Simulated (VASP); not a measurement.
# CaCd2Au4 (I4/mmm) in VASP: a series of runs

Runs on CaCd2Au4. Level: PBEsol. Tasks: single point.

Program: VASP 6.6.1. These are calculated values, not measurements. Logs are shortened: lines on timing, memory, paths and dates and some standing lists are left out, and cuts for length are marked.

### Step 1. The cell of the first run

The structure is tetragonal, space group I4/mmm (No. 139). The conventional cell has a = 7.172 Å, b = 7.172 Å, c = 5.552 Å, α = 90.00°, β = 90.00°, γ = 90.00°. Ca (site symmetry 4/mmm) has 12 Au at 3.08 to 3.42 Å and 8 Cd at 3.85 Å within 4.1 Å. Within 3.9 Å of Cd (site symmetry -4m2) lie 2 Cd at 2.78 Å and 8 Au at 2.94 Å and 4 Ca at 3.85 Å. Within 3.7 Å of Au (site symmetry m2m) lie 4 Au at 2.82 to 2.98 Å and 4 Cd at 2.94 Å and 3 Ca at 3.08 to 3.42 Å.

### Step 2. Single point, PBEsol

Contents of INCAR:

```
PREC = Accurate ; ENCUT = 520
EDIFF = 1E-6 ; ISMEAR = 0
SIGMA = 0.1 ; LREAL = F
LASPH = T ; NELM = 80
ALGO = Fast ; ISIF = 2
LWAVE = F ; LCHARG = T
GGA = PS ; LELF = T
LVHAR = T ; NBANDS = 48
```

Contents of KPOINTS:

```
Automatic mesh
0
Gamma
  4 4 4
```

Contents of POSCAR:

```
CaCd2Au4
1.0
   -3.5860422600      3.5860422600      2.7762238700
    3.5860422600     -3.5860422600      2.7762238700
    3.5860422600      3.5860422600     -2.7762238700
Ca Cd Au
1 2 4
Direct
    0.0000000000      0.0000000000      0.0000000000
    0.2500000000      0.7500000000      0.5000000000
    0.7500000000      0.2500000000      0.5000000000
    0.3036540800      0.3036540800      0.6073081700
    0.6963459200      0.6963459200      0.3926918300
    0.6963459200      0.3036540800      0.0000000000
    0.3036540800      0.6963459200      0.0000000000
```

Potentials or basis: VASP PAW PBE potentials, release 64 (Ca_sv, Cd, Au).

The run is started by

```sh
$ cat potpaw_PBE.64/Ca_sv/POTCAR potpaw_PBE.64/Cd/POTCAR potpaw_PBE.64/Au/POTCAR > POTCAR
$ mpirun -np 1 vasp_std > vasp.out
```

OUTCAR:

```text
PREC = Accurate
   ENCUT = 520
   EDIFF = 1E-6
   ISMEAR = 0
   LREAL = F
   LASPH = T
   NELM = 80
   ISIF = 2
   GGA = PS

 ion  position               nearest neighbor table
   1  0.000  0.000  0.000-   6 3.08   7 3.08   4 3.08   5 3.08
   2  0.250  0.750  0.500-   3 2.78   3 2.78   5 2.94   4 2.94   7 2.94   6 2.94   6 2.94   7 2.94
                             5 2.94   4 2.94
   3  0.750  0.250  0.500-   2 2.78   2 2.78   5 2.94   4 2.94   6 2.94   7 2.94   7 2.94   6 2.94
                             5 2.94   4 2.94
   4  0.304  0.304  0.607-   6 2.82   7 2.82   2 2.94   3 2.94   2 2.94   3 2.94   5 2.98   5 2.98
                             1 3.08
   5  0.696  0.696  0.393-   6 2.82   7 2.82   2 2.94   3 2.94   2 2.94   3 2.94   4 2.98   4 2.98
                             1 3.08
   6  0.696  0.304  0.000-   4 2.82   5 2.82   2 2.94   3 2.94   3 2.94   2 2.94   7 2.98   7 2.98
                             1 3.08
   7  0.304  0.696  0.000-   4 2.82   5 2.82   3 2.94   2 2.94   2 2.94   3 2.94   6 2.98   6 2.98
                             1 3.08

  LATTYP: Found a body centered tetragonal cell.
 ALAT       =     7.1720845200
 C/A-ratio  =     0.7741748894

  Lattice vectors:

 A1 = (  -3.5860422600,   3.5860422600,   2.7762238700)
 A2 = (   3.5860422600,  -3.5860422600,   2.7762238700)
 A3 = (   3.5860422600,   3.5860422600,  -2.7762238700)

Analysis of symmetry for initial positions (statically):
=====================================================================
 Subroutine PRICEL returns:
 Original cell was already a primitive cell.

 Routine SETGRP: Setting up the symmetry group for a
 body centered tetragonal supercell.

 Subroutine GETGRP returns: Found 16 space group operations
 (whereof 16 operations were pure point group operations)
 out of a pool of 16 trial point group operations.

The static configuration has the point symmetry D_4h.

Analysis of symmetry for dynamics (positions and initial velocities):
=====================================================================
 Subroutine PRICEL returns:
 Original cell was already a primitive cell.

 Routine SETGRP: Setting up the symmetry group for a
 body centered tetragonal supercell.

 Subroutine GETGRP returns: Found 16 space group operations
 (whereof 16 operations were pure point group operations)
 out of a pool of 16 trial point group operations.

The dynamic configuration has the point symmetry D_4h.

 Subroutine INISYM returns: Found 16 space group operations
 (whereof 16 operations are pure point group operations),
 and found     1 'primitive' translations

----------------------------------------------------------------------------------------

                                     Primitive cell

  volume of cell :     142.8056

  direct lattice vectors                    reciprocal lattice vectors
    -3.586042260  3.586042260  2.776223870     0.000000000  0.139429478  0.180100750
     3.586042260 -3.586042260  2.776223870     0.139429478  0.000000000  0.180100750
     3.586042260  3.586042260 -2.776223870     0.139429478  0.139429478  0.000000000

  length of vectors
     5.781592960  5.781592960  5.781592960     0.227764921  0.227764921  0.197183059

  position of ions in fractional coordinates (direct lattice)
     0.000000000  0.000000000  0.000000000
     0.250000000  0.750000000  0.500000000
     0.750000000  0.250000000  0.500000000
     0.303654080  0.303654080  0.607308170
     0.696345920  0.696345920  0.392691830
     0.696345920  0.303654080  0.000000000
     0.303654080  0.696345920  0.000000000

  ion indices of the primitive-cell ions
   primitive index   ion index
                 1           1
                 2           2
                 3           3
                 4           4
                 5           5
                 6           6
                 7           7

----------------------------------------------------------------------------------------

 KPOINTS: Automatic mesh

Automatic generation of k-mesh.
 Grid dimensions read from file:
 generate k-points for:    4    4    4

 Generating k-lattice:

  Cartesian coordinates                     Fractional coordinates (reciprocal lattice)
     0.000000000  0.034857369  0.045025187     0.250000000 -0.000000000  0.000000000
     0.034857369  0.000000000  0.045025187    -0.000000000  0.250000000  0.000000000
     0.034857369  0.034857369  0.000000000     0.000000000  0.000000000  0.250000000

  Length of vectors
     0.056941230  0.056941230  0.049295765

  Shift w.r.t. Gamma in fractional coordinates (k-lattice)
     0.000000000  0.000000000  0.000000000

 Subroutine IBZKPT returns following result:
 ===========================================

 Found     13 irreducible k-points:

 Following reciprocal coordinates:
            Coordinates               Weight
  0.000000  0.000000  0.000000      1.000000
  0.250000 -0.000000  0.000000      8.000000
  0.500000 -0.000000  0.000000      4.000000
  0.250000  0.250000  0.000000      8.000000
  0.500000  0.250000  0.000000     16.000000
 -0.250000  0.250000  0.000000      4.000000
  0.500000  0.500000  0.000000      2.000000
  0.250000  0.250000  0.250000      2.000000
 -0.250000  0.250000  0.250000      4.000000
  0.500000  0.500000  0.250000      4.000000
 -0.250000  0.500000  0.250000      8.000000
 -0.250000 -0.250000  0.250000      2.000000
  0.500000  0.500000  0.500000      1.000000
   k-points           NKPTS =     13   k-points in BZ     NKDIM =     13   number of bands    NBANDS=     48
   number of dos      NEDOS =    301   number of ions     NIONS =      7
   total plane-waves  NPLWV = 110592
   dimension x,y,z NGX =    48 NGY =   48 NGZ =   48
   dimension x,y,z NGXF=    96 NGYF=   96 NGZF=   96
   ions per type =               1   2   4
   NGX,Y,Z   is equivalent  to a cutoff of  13.80, 13.80, 13.80 a.u.
   NGXF,Y,Z  is equivalent  to a cutoff of  27.60, 27.60, 27.60 a.u.
 SYSTEM =  unknown system
   PREC   = accura    normal or accurate (medium, high low for compatibility)
   ISTART =      0    job   : 0-new  1-cont  2-samecut
   ICHARG =      2    charge: 1-file 2-atom 10-const
   ISPIN  =      1    spin polarized calculation?
   LNONCOLLINEAR =      F non collinear calculations
   LSORBIT =      F    spin-orbit coupling
   LASPH  =      T    aspherical Exc in radial PAW
   ENCUT  =  520.0 eV  38.22 Ry    6.18 a.u.  10.75 10.75 10.75*2*pi/ulx,y,z
   NELM   =     80;   NELMIN=  2; NELMDL= -5     # of ELM steps
   EDIFF  = 0.1E-05   stopping-criterion for ELM
   LREAL  =      F    real-space projection
   EDIFFG = 0.1E-04   stopping-criterion for IOM
   NSW    =      0    number of steps for IOM
   IBRION =     -1    ionic relax: 0-MD 1-quasi-New 2-CG
   NFREE  =      0    steps in history (QN), initial steepest desc. (CG)
   ISIF   =      2    stress and relaxation
   ISYM   =      2    0-nonsym 1-usesym 2-fastsym
   POTIM  = 0.5000    time-step for ionic-motion
   TEBEG  =    0.0;   TEEND  =   0.0 temperature during run
   PSTRESS=    0.0 pullay stress
   NELECT =      78.0000    total number of electrons
   NUPDOWN=      -1.0000    fix difference up-down
   EMIN   =  10.00;   EMAX   =-10.00  energy-range for DOS
   EFERMI =   0.00;   METHOD = LEGACY
   ISMEAR =     0;   SIGMA  =   0.10  broadening in eV -4-tet -1-fermi 0-gaus
   EFERMI_NEDOS =   21; number of points for ismear=-14 and -15
   IALGO  =     68    algorithm
   IMIX   =      4    mixing-type and parameters
     AMIX     =   0.40;   BMIX     =  1.00
     AMIX_MAG =   1.60;   BMIX_MAG =  1.00
  volume/ion in A,a.u.               =      20.40       137.67
  Fermi-wavevector in a.u.,A,eV,Ry     =   1.338211  2.528852 24.365432  1.790809
  Thomas-Fermi vector in A             =   2.466699
   LORBIT       =      0    0 simple, 1 ext, 2 COOP (PROOUT), +10 PAW based schemes
   GGA     = PS    functional components
   LHFCALC =     F    Hartree Fock is set to
   AEXX    =    0.0000 exact exchange contribution
   IVDW    =     0    specifies the selected vdW correction
   LEPSILON=     F    determine dielectric tensor
   LRPA    =     F    only Hartree local field effects (RPA)
 non-spin polarized calculation
 RMM-DIIS sequential band-by-band and
 Gauss-broadening in eV      SIGMA  =   0.10
  energy-cutoff  :      520.00
  volume of cell :      142.81
 maximum number of plane-waves:      3866
 NGX is ok and might be reduce to    48
   NGX = 21   NGY = 21   NGZ = 21

 number of electron      78.0000010 magnetization

 Free energy of the ion-electron system (eV)
  ---------------------------------------------------
  ext. energy  EPLUGINS =         0.00000000
  ---------------------------------------------------
  free energy    TOTEN  =       -23.35099458 eV

  energy without entropy =      -23.34423926  energy(sigma->0) =      -23.34761692

 E-fermi :   5.7851     XC(G=0): -11.4821

 val. band max:        5.4719590337   @ k =   0.5000   0.5000   0.0000
 cond. band min:       5.8377694180   @ k =   0.5000  -0.0000   0.0000
 fundamental gap:      0.3658103843
 Fermi energy:         5.7850795082

 k-point     1 :       0.0000    0.0000    0.0000
  band No.  band energies     occupation
      1     -35.2765      2.00000
      2     -16.3739      2.00000
      3     -16.3739      2.00000
      4     -16.3570      2.00000
      5      -3.9938      2.00000
      6      -3.6200      2.00000
[... 40 lines left out ...]
     47       9.4548      0.00000
     48      11.1387      0.00000

 k-point     2 :       0.2500   -0.0000    0.0000
  band No.  band energies     occupation
      1     -35.2765      2.00000
      2     -16.3747      2.00000
      3     -16.3745      2.00000
      4     -16.3577      2.00000
      5      -3.7045      2.00000
      6      -3.4766      2.00000
[... 40 lines left out ...]
     47       9.8546      0.00000
     48      10.4527      0.00000

 k-point     3 :       0.5000   -0.0000    0.0000
  band No.  band energies     occupation
      1     -35.2764      2.00000
      2     -16.3756      2.00000
      3     -16.3751      2.00000
      4     -16.3583      2.00000
      5      -3.1726      2.00000
      6      -3.1456      2.00000
[... 499 lines left out ...]
     47      10.0414      0.00000
     48      10.9992      0.00000

 k-point    13 :       0.5000    0.5000    0.5000
  band No.  band energies     occupation
      1     -35.2763      2.00000
      2     -16.3774      2.00000
      3     -16.3774      2.00000
      4     -16.3558      2.00000
      5      -3.9119      2.00000
      6      -3.4216      2.00000
[... 40 lines left out ...]
     47      10.6354      0.00000
     48      10.6355      0.00000

------------------------ aborting loop because EDIFF is reached ----------------------------------------

  FORCE on cell =-STRESS in cart. coord.  units (eV):
  Direction    XX          YY          ZZ          XY          YZ          ZX
  --------------------------------------------------------------------------------------
  -------------------------------------------------------------------------------------
  Total       -2.4350429     -2.4350429     -2.7343922      0.0000000     -0.0000000      0.0000000
  in kB      -27.3194475    -27.3194475    -30.6779342      0.0000000     -0.0000000      0.0000000
  external PRESSURE =     -28.4389431 kB  Pullay stress =       0.0000000 kB

 VOLUME and BASIS-vectors are now :
 -----------------------------------------------------------------------------
  energy-cutoff  :      520.00
  volume of cell :      142.81
      direct lattice vectors                 reciprocal lattice vectors
    -3.586042260  3.586042260  2.776223870     0.000000000  0.139429478  0.180100750
     3.586042260 -3.586042260  2.776223870     0.139429478  0.000000000  0.180100750
     3.586042260  3.586042260 -2.776223870     0.139429478  0.139429478  0.000000000

 POSITION                                       TOTAL-FORCE (eV/Angst)
 -----------------------------------------------------------------------------------
      0.00000      0.00000      0.00000         0.000000     -0.000000      0.000000
      3.58604     -0.00000      1.38811         0.000000     -0.000000      0.000000
     -0.00000      3.58604      1.38811         0.000000     -0.000000      0.000000
      2.17783      2.17783     -0.00000         0.029974      0.029974      0.000000
      1.40821      1.40821      2.77622        -0.029974     -0.029974     -0.000000
     -1.40821      1.40821      2.77622         0.029974     -0.029974      0.000000
      1.40821     -1.40821      2.77622        -0.029974      0.029974      0.000000
 -----------------------------------------------------------------------------------
    total drift:                               -0.000000     -0.000000      0.000000

  FREE ENERGIE OF THE ION-ELECTRON SYSTEM (eV)
  ---------------------------------------------------
  free  energy   TOTEN  =       -23.3509945823 eV

  energy  without entropy=      -23.3442392567  energy(sigma->0) =      -23.34761692
```

Run time: 2.1 min. Hardware: 1 thread of Intel Xeon 6975P-C (Granite Rapids), shared host; peak memory 0.36 GiB.

Results:

- Free energy: -23.3510 eV
- Pressure: -2.8 GPa
- Largest force: 0.042 eV/Å
- Band gap on the k mesh: zero (bands 39 and 40 overlap by 1.57 eV)

Forces on the atoms (eV/Å):
```
Ca   0.000  0.000  0.000
Cd   0.000  0.000  0.000
Cd   0.000  0.000  0.000
Au   0.030  0.030  0.000
Au  -0.030 -0.030  0.000
Au   0.030 -0.030  0.000
Au  -0.030  0.030  0.000
```

Stress tensor (GPa, compression positive):
```
-2.73  0.00  0.00
 0.00 -2.73  0.00
 0.00  0.00 -3.07
```

Caveat: the PAW data sets were made with another functional, which shifts forces and pressure a little; spin-orbit coupling is left out, which moves the levels of the heavy elements.

### Step 3. Single point, PBEsol

This run uses another cell than the first one, of 19.73 Å³/atom.

Contents of INCAR:

```
PREC = Accurate
ENCUT = 520
EDIFF = 1E-6
ISMEAR = 0
SIGMA = 0.1
LREAL = F
LASPH = T
NELM = 80
ALGO = Fast
ISIF = 2
LWAVE = F
LCHARG = F
GGA = PS
NBANDS = 48
```

Contents of KPOINTS:

```
Automatic mesh
0
Gamma
  8 8 8
```

Contents of POSCAR:

```
CaCd2Au4
1.0
   -3.5476593848      3.5476593848      2.7431493190
    3.5476593848     -3.5476593848      2.7431493190
    3.5476593848      3.5476593848     -2.7431493190
Ca Cd Au
1 2 4
Direct
    0.0000000000      0.0000000000      0.0000000000
    0.2500000000      0.7500000000      0.5000000000
    0.7500000000      0.2500000000      0.5000000000
    0.3033868918      0.3033868918      0.6067737836
    0.6966131082      0.6966131082      0.3932262164
    0.6966131082      0.3033868918      0.0000000000
    0.3033868918      0.6966131082      0.0000000000
```

Potentials or basis: VASP PAW PBE potentials, release 64 (Ca_sv, Cd, Au).

The run is started by

```sh
$ cat potpaw_PBE.64/Ca_sv/POTCAR potpaw_PBE.64/Cd/POTCAR potpaw_PBE.64/Au/POTCAR > POTCAR
$ mpirun -np 1 vasp_std > vasp.out
```

It took 7.7 min on 1 thread of Intel Xeon 6975P-C (Granite Rapids), shared host; peak memory 0.56 GiB.

It converged, with:

| Item | Value |
| --- | --- |
| Free energy | -23.2904 eV |
| Pressure | 0.3 GPa |
| Largest force | 0.015 eV/Å |
| Band gap on the k mesh | zero (bands 39 and 40 overlap by 1.55 eV) |

Forces on the atoms (eV/Å):
```
Ca   0.000  0.000  0.000
Cd   0.000  0.000  0.000
Cd   0.000  0.000  0.000
Au   0.010  0.010  0.000
Au  -0.010 -0.010  0.000
Au   0.010 -0.010  0.000
Au  -0.010  0.010  0.000
```

Levels at points of the mesh, in eV from the Fermi level:
```tsv
k point	band 35	band 36	band 37	band 38	band 39	band 40	band 41	band 42	band 43	band 44
(0.00, 0.00, 0.00)	-2.88	-1.37	-1.37	-1.10	-0.97	0.06	0.24	0.24	2.75	2.75
(0.50, 0.00, 0.00)	-2.81	-2.76	-2.06	-1.66	-1.40	0.05	1.40	2.46	2.66	3.25
(0.50, 0.50, 0.00)	-3.30	-3.12	-0.73	-0.32	0.24	0.38	0.67	1.93	2.32	3.50
(0.50, 0.50, 0.50)	-2.97	-2.85	-2.50	-2.50	-1.89	0.13	2.67	3.75	3.75	3.85
```

Caveat: the PAW data sets were made with another functional, which shifts forces and pressure a little; spin-orbit coupling is left out, which moves the levels of the heavy elements.

(Part 1 of 2 ends here.)

The gap in the log of VASP goes by the Fermi energy; the results here count the filled bands.